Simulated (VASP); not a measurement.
# AlPt: the relaxed cell at several levels, part 2 of 3

Which functional gives the lattice of AlPt as experiment finds it, and is a dearer one worth its cost? The start is a computed cell from the Materials Project.

VASP 6.6.1, plane waves and PAW; the level of theory is named at each step.

Still holding for the runs below: The k-mesh is coarse for a metal.

So far. Step 2 (Relaxation with LDA): It ends with a largest force of 0.001 eV/Å and a pressure of 0.04 GPa. The conventional cell has a = 4.845 Å.

### 3. Relaxation with PBEsol

This step: PBEsol; plane waves and PAW (Al, Pt) (VASP 6.6.1).

PBEsol restores the gradient expansion of exchange and is tuned for the cells of solids.

INCAR

```
SYSTEM = AlPt
PREC = Accurate
ENCUT = 520
EDIFF = 1E-06
NELM = 100
ISMEAR = -1
SIGMA = 0.05
LREAL = .FALSE.
ALGO = Normal
GGA = PS
NBANDS = 34
LASPH = .TRUE.
LORBIT = 11
LWAVE = .FALSE.
LCHARG = .FALSE.
KPAR = 8
IBRION = 2
NSW = 60
ISIF = 3
EDIFFG = -0.01
```

POSCAR

```
AlPt
1.0
    4.8789320700      0.0000000000      0.0000000000
    0.0000000000      4.8789320700      0.0000000000
    0.0000000000      0.0000000000      4.8789320700
Al Pt
4 4
Direct
    0.8440321000      0.8440321000      0.8440321000
    0.6559679000      0.1559679000      0.3440321000
    0.3440321000      0.6559679000      0.1559679000
    0.1559679000      0.3440321000      0.6559679000
    0.1550630600      0.1550630600      0.1550630600
    0.3449369400      0.8449369400      0.6550630600
    0.6550630600      0.3449369400      0.8449369400
    0.8449369400      0.6550630600      0.3449369400
```

KPOINTS

```
Automatic mesh
0
Gamma
4 4 4
0 0 0
```

The projector-augmented-wave data sets are Al and Pt (PBE family, release 64).

Run with:

```console
> mpirun -np 8 vasp_std
```

Output:

```text
[banner, memory and clock lines left out]
running    8 mpi-ranks, on    1 nodes
 distrk:  each k-point on    1 cores,    8 groups
 distr:  one band on    1 cores,    1 groups

 POSCAR found type information on POSCAR AlPt
 POSCAR found :  2 types and       8 ions
 [... a notice as in an earlier step ...]

 [... a notice as in an earlier step ...]

 LDA part: xc-table for (Slater+PW92), standard interpolation
 POSCAR, INCAR and KPOINTS ok, starting setup
 FFT: planning ... GRIDC
 FFT: planning ... GRID_SOFT
 FFT: planning ... GRID
 WAVECAR not read
 entering main loop
       N       E                     dE             d eps       ncg     rms          rms(c)
DAV:   1     0.239442466067E+03    0.23944E+03   -0.24193E+04   748   0.140E+03
DAV:   2    -0.441126905941E+02   -0.28356E+03   -0.27005E+03   840   0.267E+02
DAV:   3    -0.554357488875E+02   -0.11323E+02   -0.11142E+02   946   0.480E+01
DAV:   4    -0.555735049211E+02   -0.13776E+00   -0.13745E+00   862   0.567E+00
DAV:   5    -0.555750552286E+02   -0.15503E-02   -0.15492E-02   896   0.642E-01    0.214E+01
DAV:   6    -0.530226739796E+02    0.25524E+01   -0.12691E+01   792   0.208E+01    0.693E+00
DAV:   7    -0.527944747057E+02    0.22820E+00   -0.60122E-01   788   0.462E+00    0.420E+00
DAV:   8    -0.527079527529E+02    0.86522E-01   -0.72905E-02   890   0.144E+00    0.749E-01
DAV:   9    -0.527062115522E+02    0.17412E-02   -0.53158E-03   884   0.420E-01    0.286E-01
DAV:  10    -0.527061563998E+02    0.55152E-04   -0.82505E-04   838   0.177E-01    0.495E-02
DAV:  11    -0.527061383430E+02    0.18057E-04   -0.37185E-05   862   0.382E-02    0.186E-02
DAV:  12    -0.527061370391E+02    0.13040E-05   -0.16986E-06   524   0.692E-03    0.579E-03
DAV:  13    -0.527061366836E+02    0.35549E-06   -0.12554E-06   432   0.648E-03
   1 F= -.52706137E+02 E0= -.52699980E+02  d E =-.527061E+02
 curvature:   0.00 expect dE= 0.000E+00 dE for cont linesearch  0.000E+00
 trial: gam= 0.00000 g(F)=  0.293E-03 g(S)=  0.151E-01 ort = 0.000E+00 (trialstep = 0.100E+01)
 search vector abs. value=  0.154E-01
 bond charge predicted
       N       E                     dE             d eps       ncg     rms          rms(c)
DAV:   1    -0.528473652935E+02   -0.14123E+00   -0.24897E+00   756   0.105E+01    0.258E+00
DAV:   2    -0.527063135460E+02    0.14105E+00   -0.69428E-01   770   0.527E+00    0.583E-01
DAV:   3    -0.527023399010E+02    0.39736E-02   -0.19482E-02   786   0.842E-01    0.268E-01
DAV:   4    -0.527015129452E+02    0.82696E-03   -0.30746E-03   818   0.202E-01    0.869E-02
DAV:   5    -0.527015470688E+02   -0.34124E-04   -0.33807E-04   892   0.111E-01    0.386E-02
DAV:   6    -0.527015595161E+02   -0.12447E-04   -0.64879E-05   788   0.468E-02    0.606E-03
DAV:   7    -0.527015587743E+02    0.74185E-06   -0.51032E-06   796   0.139E-02
   2 F= -.52701559E+02 E0= -.52695273E+02  d E =0.457791E-02
[...]
3 F= -.52709150E+02 E0= -.52702937E+02  d E =-.301297E-02
[...]
4 F= -.52709352E+02 E0= -.52703130E+02  d E =-.202369E-03
[...]
5 F= -.52709498E+02 E0= -.52703266E+02  d E =-.348091E-03
[...]
6 F= -.52709483E+02 E0= -.52703233E+02  d E =-.333181E-03
 curvature:   1.15 expect dE= 0.610E-04 dE for cont linesearch  0.586E-04
 ZBRENT: bracketing found
 ZBRENT: interpolating
 opt :   2.7821  next Energy=   -52.709534 (dE=-0.384E-03)
 bond charge predicted
       N       E                     dE             d eps       ncg     rms          rms(c)
DAV:   1    -0.527094657775E+02    0.17908E-04   -0.85550E-02   748   0.123E+00    0.233E-02
DAV:   2    -0.527095536923E+02   -0.87915E-04   -0.94737E-04   848   0.175E-01    0.227E-02
DAV:   3    -0.527095490774E+02    0.46148E-05   -0.16326E-05   852   0.228E-02    0.185E-02
DAV:   4    -0.527095432352E+02    0.58423E-05   -0.53737E-05   786   0.320E-02    0.836E-03
DAV:   5    -0.527095415382E+02    0.16969E-05   -0.28671E-06   568   0.910E-03    0.391E-03
DAV:   6    -0.527095412375E+02    0.30076E-06   -0.50521E-07   384   0.340E-03
   7 F= -.52709541E+02 E0= -.52703302E+02  d E =-.391588E-03
 curvature:  -0.71 expect dE=-0.212E-05 dE for cont linesearch -0.450E-06
 trial: gam=-0.04367 g(F)=  0.232E-05 g(S)=  0.671E-06 ort = 0.132E-04 (trialstep = 0.126E+01)
 search vector abs. value=  0.236E-05
 reached required accuracy - stopping structural energy minimisation
```

Wall time 28 s (8 MPI ranks of Intel Xeon Platinum 8559C (Emerald Rapids), shared host); peak memory 2.1 GiB.

From OUTCAR (step 3):

```text
 Found     11 irreducible k-points:

   NELECT =      52.0000    total number of electrons

 E-fermi :  10.7275

 k-point     1 :       0.0000    0.0000    0.0000
  band No.  band energies     occupation
    ...
     23       8.7357      2.00000
     24       8.7357      2.00000
     25      10.2734      1.99977
     26      10.2734      1.99977
     27      10.2734      1.99977
     28      14.7054      0.00000
     29      14.7054      0.00000
     30      14.7054      0.00000
     31      14.8784      0.00000
     32      14.8784      0.00000
    ...

 k-point     2 :       0.2500    0.0000    0.0000
  band No.  band energies     occupation
    ...
     22       8.2312      2.00000
     23       8.8372      2.00000
     24       9.0407      2.00000
     25       9.9102      2.00000
     26      10.0414      2.00000
     27      11.9185      0.00000
     28      13.0704      0.00000
     29      13.2085      0.00000
     30      13.6683      0.00000
     31      13.7585      0.00000
    ...

  Total        0.0060892      0.0060892      0.0060892      0.0000000     -0.0000000      0.0000000
  in kB        0.0845431      0.0845431      0.0845431      0.0000000     -0.0000000      0.0000000
  external PRESSURE =       0.0845431 kB  Pullay stress =       0.0000000 kB

  energy-cutoff  :      520.00
  volume of cell :      115.40
      direct lattice vectors                 reciprocal lattice vectors
     4.868525017  0.000000000  0.000000000     0.205401019  0.000000000  0.000000000
    -0.000000000  4.868525017 -0.000000000    -0.000000000  0.205401019  0.000000000
    -0.000000000 -0.000000000  4.868525017    -0.000000000  0.000000000  0.205401019

 POSITION                                       TOTAL-FORCE (eV/Angst)
 -----------------------------------------------------------------------------------
      4.11063      4.11063      4.11063        -0.001063     -0.001063     -0.001063
      3.19216      0.75789      1.67637         0.001063      0.001063     -0.001063
      1.67637      3.19216      0.75789        -0.001063      0.001063      0.001063
      0.75789      1.67637      3.19216         0.001063     -0.001063      0.001063
      0.75192      0.75192      0.75192        -0.001694     -0.001694     -0.001694
      1.68234      4.11660      3.18618         0.001694      0.001694     -0.001694
      3.18618      1.68234      4.11660        -0.001694      0.001694      0.001694
      4.11660      3.18618      1.68234         0.001694     -0.001694      0.001694
 -----------------------------------------------------------------------------------
    total drift:                                0.000000      0.000000      0.000000

  FREE ENERGIE OF THE ION-ELECTRON SYSTEM (eV)
  ---------------------------------------------------
  free  energy   TOTEN  =       -52.7095412375 eV

  energy  without entropy=      -52.6970631573  energy(sigma->0) =      -52.70330220

 total charge
# of ion       s       p       d       tot
------------------------------------------
    1        0.376   0.388   0.000   0.764
    2        0.376   0.388   0.000   0.764
    3        0.376   0.388   0.000   0.764
    4        0.376   0.388   0.000   0.764
    5        0.681   0.664   8.190   9.535
    6        0.681   0.664   8.190   9.535
    7        0.681   0.664   8.190   9.535
    8        0.681   0.664   8.190   9.535
--------------------------------------------------
tot          4.226   4.207  32.760  41.194

[... 9 parts as in an earlier step ...]

[... 5 further parts left out ...]
```

The PAW data sets were made with PBE, which is usual practice but a small mismatch for other functionals.

The steps of the relaxation:

```
step  energy less that of the first step (eV)  largest force (eV/Å)  pressure (GPa)  volume (Å³)
   1                                   0.0000                0.0369           -1.26       116.14
   2                                   0.0046                0.0271            2.14       114.23
   3                                  -0.0030                0.0330            0.02       115.39
   4                                  -0.0032                0.0225            0.02       115.39
   5                                  -0.0034                0.0109            0.01       115.40
   6                                  -0.0033                0.0131            0.00       115.40
   7                                  -0.0034                0.0029            0.01       115.40
```

```
conventional cell, symmetrised  before  after  change
                         a (Å)   4.879  4.869  -0.2 %
                         b (Å)   4.879  4.869  -0.2 %
                         c (Å)   4.879  4.869  -0.2 %
              volume (Å³/atom)   14.52  14.42  -0.6 %
```

The relaxed structure:

```xyz
8
Lattice="4.8685 0.0000 0.0000 0.0000 4.8685 0.0000 0.0000 0.0000 4.8685" Properties=species:S:1:pos:R:3 pbc="T T T"
Al    4.1106    4.1106    4.1106
Al    3.1922    0.7579    1.6764
Al    1.6764    3.1922    0.7579
Al    0.7579    1.6764    3.1922
Pt    0.7519    0.7519    0.7519
Pt    1.6823    4.1166    3.1862
Pt    3.1862    1.6823    4.1166
Pt    4.1166    3.1862    1.6823
```

This step gave:

- free energy (TOTEN): -52.7095 eV
- energy at zero smearing: -52.7033 eV
- Fermi energy: 10.73 eV
- pressure: 0.008454 GPa
- SCF cycles over all ionic steps: 50

It ends at 14.42 Å³/atom, -0.6 % from the start, with 0.01 GPa left. The conventional cell has a = 4.869 Å.

### 4. Relaxation with r2SCAN

This step: r2SCAN; plane waves and PAW (Al, Pt) (VASP 6.6.1).

r2SCAN adds the kinetic-energy density, costs more than a GGA and is run with LASPH.

INCAR, as its differences from that of step 3:

```diff
@@ -9,5 +9,5 @@
 ALGO = Normal
-GGA = PS
+METAGGA = R2SCAN
+LASPH = .TRUE.
 NBANDS = 34
-LASPH = .TRUE.
 LORBIT = 11
```

POSCAR is that of step 3.

KPOINTS is that of step 3.

Run with:

```console
> mpirun -np 8 vasp_std
```

Output:

```text
[banner, memory and clock lines left out]
running    8 mpi-ranks, on    1 nodes
[...]
[... a notice as in an earlier step ...]

 [... a notice as in an earlier step ...]

 LDA part: xc-table for (None), standard interpolation
 POSCAR, INCAR and KPOINTS ok, starting setup
[...]
entering main loop
       N       E                     dE             d eps       ncg     rms          rms(c)
DAV:   1     0.497078143631E+02    0.49708E+02   -0.25173E+04   748   0.146E+03
DAV:   2    -0.245107752318E+03   -0.29482E+03   -0.28077E+03   848   0.277E+02
DAV:   3    -0.256626060451E+03   -0.11518E+02   -0.11355E+02   946   0.496E+01
DAV:   4    -0.256762160668E+03   -0.13610E+00   -0.13583E+00   862   0.582E+00
[...]
DAV:  11    -0.241984905612E+03    0.24640E-03   -0.61738E-04   834   0.151E-01    0.123E-02
DAV:  12    -0.241984912425E+03   -0.68132E-05   -0.24281E-05   872   0.249E-02    0.580E-03
DAV:  13    -0.241984911786E+03    0.63857E-06   -0.52681E-06   764   0.125E-02
   1 F= -.24198491E+03 E0= -.24197860E+03  d E =-.241985E+03
[... from here on, the cycles between the ionic steps are left out ...]
   2 F= -.24198504E+03 E0= -.24197873E+03  d E =-.132408E-03
   3 F= -.24198504E+03 E0= -.24197873E+03  d E =-.132634E-03
   4 F= -.24198512E+03 E0= -.24197881E+03  d E =-.722854E-04
 trial-energy change:   -0.000072  1 .order   -0.000081   -0.000109   -0.000054
 step:   1.0898(harm=  1.0898)  dis= 0.00111  next Energy=  -241.985152 (dE=-0.107E-03)
 reached required accuracy - stopping structural energy minimisation
```

It took 40 s on 8 MPI ranks; peak memory 2.1 GiB.

OUTCAR, selected parts (step 4):

```text
  Total        0.0590314      0.0590314      0.0590314      0.0000000      0.0000000      0.0000000
  in kB        0.8150793      0.8150793      0.8150793      0.0000000      0.0000000      0.0000000
  external PRESSURE =       0.8150793 kB  Pullay stress =       0.0000000 kB

 POSITION                                       TOTAL-FORCE (eV/Angst)
 -----------------------------------------------------------------------------------
      4.11791      4.11791      4.11791         0.002651      0.002651      0.002651
      3.19835      0.75960      1.67916        -0.002651     -0.002651      0.002651
      1.67916      3.19835      0.75960         0.002651     -0.002651     -0.002651
      0.75960      1.67916      3.19835        -0.002651      0.002651     -0.002651
      0.75714      0.75714      0.75714         0.004286      0.004286      0.004286
      1.68161      4.12036      3.19590        -0.004286     -0.004286      0.004286
      3.19590      1.68161      4.12036         0.004286     -0.004286     -0.004286
      4.12036      3.19590      1.68161        -0.004286      0.004286     -0.004286
 -----------------------------------------------------------------------------------
    total drift:                               -0.000000     -0.000000      0.000000

  FREE ENERGIE OF THE ION-ELECTRON SYSTEM (eV)
  ---------------------------------------------------
  free  energy   TOTEN  =      -241.9851167056 eV

  energy  without entropy=     -241.9725085017  energy(sigma->0) =     -241.97881260

[... 2 parts as in an earlier step ...]

[... 2 further parts left out ...]
[key lines of the parts left out:]
E-fermi :  10.6588
```

Little changed from the start: no atom moved by 0.005 Å and no cell edge by 0.1 %.

It ends at 14.50 Å³/atom, -0.1 % from the start, with 0.08 GPa left. The conventional cell has a = 4.878 Å.

### 5. Relaxation with r2SCAN + rVV10

This step: r2SCAN with rVV10; plane waves and PAW (Al, Pt) (VASP 6.6.1).

LUSE_VDW switches on a nonlocal correlation term for dispersion.

INCAR, as its differences from that of step 4:

```diff
@@ -10,2 +10,6 @@
 METAGGA = R2SCAN
+LUSE_VDW = .TRUE.
+IVDW_NL = 2
+BPARAM = 11.95
+CPARAM = 0.0093
 LASPH = .TRUE.
```

POSCAR is that of step 4.

KPOINTS is that of step 4.

Run with:

```console
> mpirun -np 8 vasp_std
```

Output:

```text
[banner, memory and clock lines left out]
running    8 mpi-ranks, on    1 nodes
[...]
[... a notice as in an earlier step ...]

|                                                                             |
|               ----> ADVICE to this user running VASP <----                  |
|                                                                             |
|     You have switched on vdW-DFT.                                           |
|     This routine was written and supplied by Jiri Klimes. We recommend      |
|     that you carefully read and cite the following publications:            |
|       J. Klimes, D.R. Bowler, A. Michelides                                 |
|          J. Phys.: Cond Matt. 22 022201 (2010)                              |
|       J. Klimes, D.R. Bowler, A. Michelides                                 |
|          Phys. Rev. B. 83, 195131 (2011)                                    |
|     and references therein.                                                 |
[...]
Total rVV10 correction in eV:      0.9545047    70.0404766
Total rVV10 correction in eV:      0.9545047    70.0404766
Total rVV10 correction in eV:      0.9545047    70.0404766
Total rVV10 correction in eV:      0.9545047    70.0404766
Total rVV10 correction in eV:      0.9545047    70.0404766
Total rVV10 correction in eV:      0.9545047    70.0404766
Total rVV10 correction in eV:      0.9545022    70.0404766
Total rVV10 correction in eV:      0.9545022    70.0404766
Total rVV10 correction in eV:      0.9545022    70.0404766
Total rVV10 correction in eV:      0.9545022    70.0404766
Total rVV10 correction in eV:      0.9545022    70.0404766
Total rVV10 correction in eV:      0.9545022    70.0404766
Total rVV10 correction in eV:      0.9545022    70.0404766
Total rVV10 correction in eV:      0.9545022    70.0404766
   1 F= -.24102986E+03 E0= -.24102354E+03  d E =-.241030E+03
[... from here on, the cycles between the ionic steps are left out ...]
   2 F= -.24102585E+03 E0= -.24101952E+03  d E =0.401012E-02
   3 F= -.24103244E+03 E0= -.24102611E+03  d E =-.258141E-02
   4 F= -.24103244E+03 E0= -.24102611E+03  d E =-.258175E-02
   5 F= -.24103254E+03 E0= -.24102620E+03  d E =-.931940E-04
   6 F= -.24103259E+03 E0= -.24102626E+03  d E =-.146440E-03
[...]
reached required accuracy - stopping structural energy minimisation
```

Elapsed: 3.6 min, on 8 MPI ranks; peak memory 3.5 GiB; 29 min of CPU time.

OUTCAR, selected parts (step 5):

```text
  Total        0.0031784      0.0031784      0.0031784      0.0000000     -0.0000000      0.0000000
  in kB        0.0440989      0.0440989      0.0440989      0.0000000     -0.0000000      0.0000000
  external PRESSURE =       0.0440989 kB  Pullay stress =       0.0000000 kB

 POSITION                                       TOTAL-FORCE (eV/Angst)
 -----------------------------------------------------------------------------------
      4.11189      4.11189      4.11189        -0.000446     -0.000446     -0.000446
      3.19257      0.75775      1.67707         0.000446      0.000446     -0.000446
      1.67707      3.19257      0.75775        -0.000446      0.000446      0.000446
      0.75775      1.67707      3.19257         0.000446     -0.000446      0.000446
      0.75582      0.75582      0.75582         0.001172      0.001172      0.001172
      1.67900      4.11382      3.19064        -0.001172     -0.001172      0.001172
      3.19064      1.67900      4.11382         0.001172     -0.001172     -0.001172
      4.11382      3.19064      1.67900        -0.001172      0.001172     -0.001172
 -----------------------------------------------------------------------------------
    total drift:                               -0.000000     -0.000000      0.000000

  FREE ENERGIE OF THE ION-ELECTRON SYSTEM (eV)
  ---------------------------------------------------
  free  energy   TOTEN  =      -241.0325898450 eV

  energy  without entropy=     -241.0199240002  energy(sigma->0) =     -241.02625692

[... 2 parts as in an earlier step ...]

[... 2 further parts left out ...]
[key lines of the parts left out:]
E-fermi :  10.7251
```

Step by step:

```
step  energy less that of the first step (eV)  largest force (eV/Å)  pressure (GPa)  volume (Å³)
   1                                   0.0000                0.0233           -1.16       116.14
   2                                   0.0040                0.0261            2.05       114.39
   3                                  -0.0026                0.0245            0.06       115.45
   4                                  -0.0026                0.0245            0.01       115.48
   5                                  -0.0027                0.0144            0.01       115.48
   6                                  -0.0027                0.0020            0.00       115.48
```

```
conventional cell, symmetrised  before  after  change
                         a (Å)   4.879  4.870  -0.2 %
                         b (Å)   4.879  4.870  -0.2 %
                         c (Å)   4.879  4.870  -0.2 %
              volume (Å³/atom)   14.52  14.43  -0.6 %
```

Final coordinates:

```
Al Pt
1.0
     4.86964    0.00000    0.00000
     0.00000    4.86964    0.00000
     0.00000    0.00000    4.86964
Al Pt
4 4
Direct
  0.84439 0.84439 0.84439
  0.65561 0.15561 0.34439
  0.34439 0.65561 0.15561
  0.15561 0.34439 0.65561
  0.15521 0.15521 0.15521
  0.34479 0.84479 0.65521
  0.65521 0.34479 0.84479
  0.84479 0.65521 0.34479
```

It ends at 14.43 Å³/atom, -0.6 % from the start, with 0.00 GPa left. The conventional cell has a = 4.870 Å. Against plain r2SCAN, the dispersion term moves a by -0.2 %.

[end of part 2 of 3]

[Lines on the potential files, build, host, timing and source positions are cut from VASP's logs without a mark.]

[Logs are printed without paths, hosts, clocks, repeated set-up lines and the standing remarks that a program may print on its own settings, such as how far it seeks lower states.]

[Hosts, paths, dates, database ids (printed as entryN), source tags and the programs' standing remarks are cut or masked in the printed files.]

[A measured line is paired with the nearest computed mode of its activity, which favours agreement.]

[In band tables of VASP the shares of atoms and orbitals are scaled to a sum of 1 inside the atoms' spheres.]
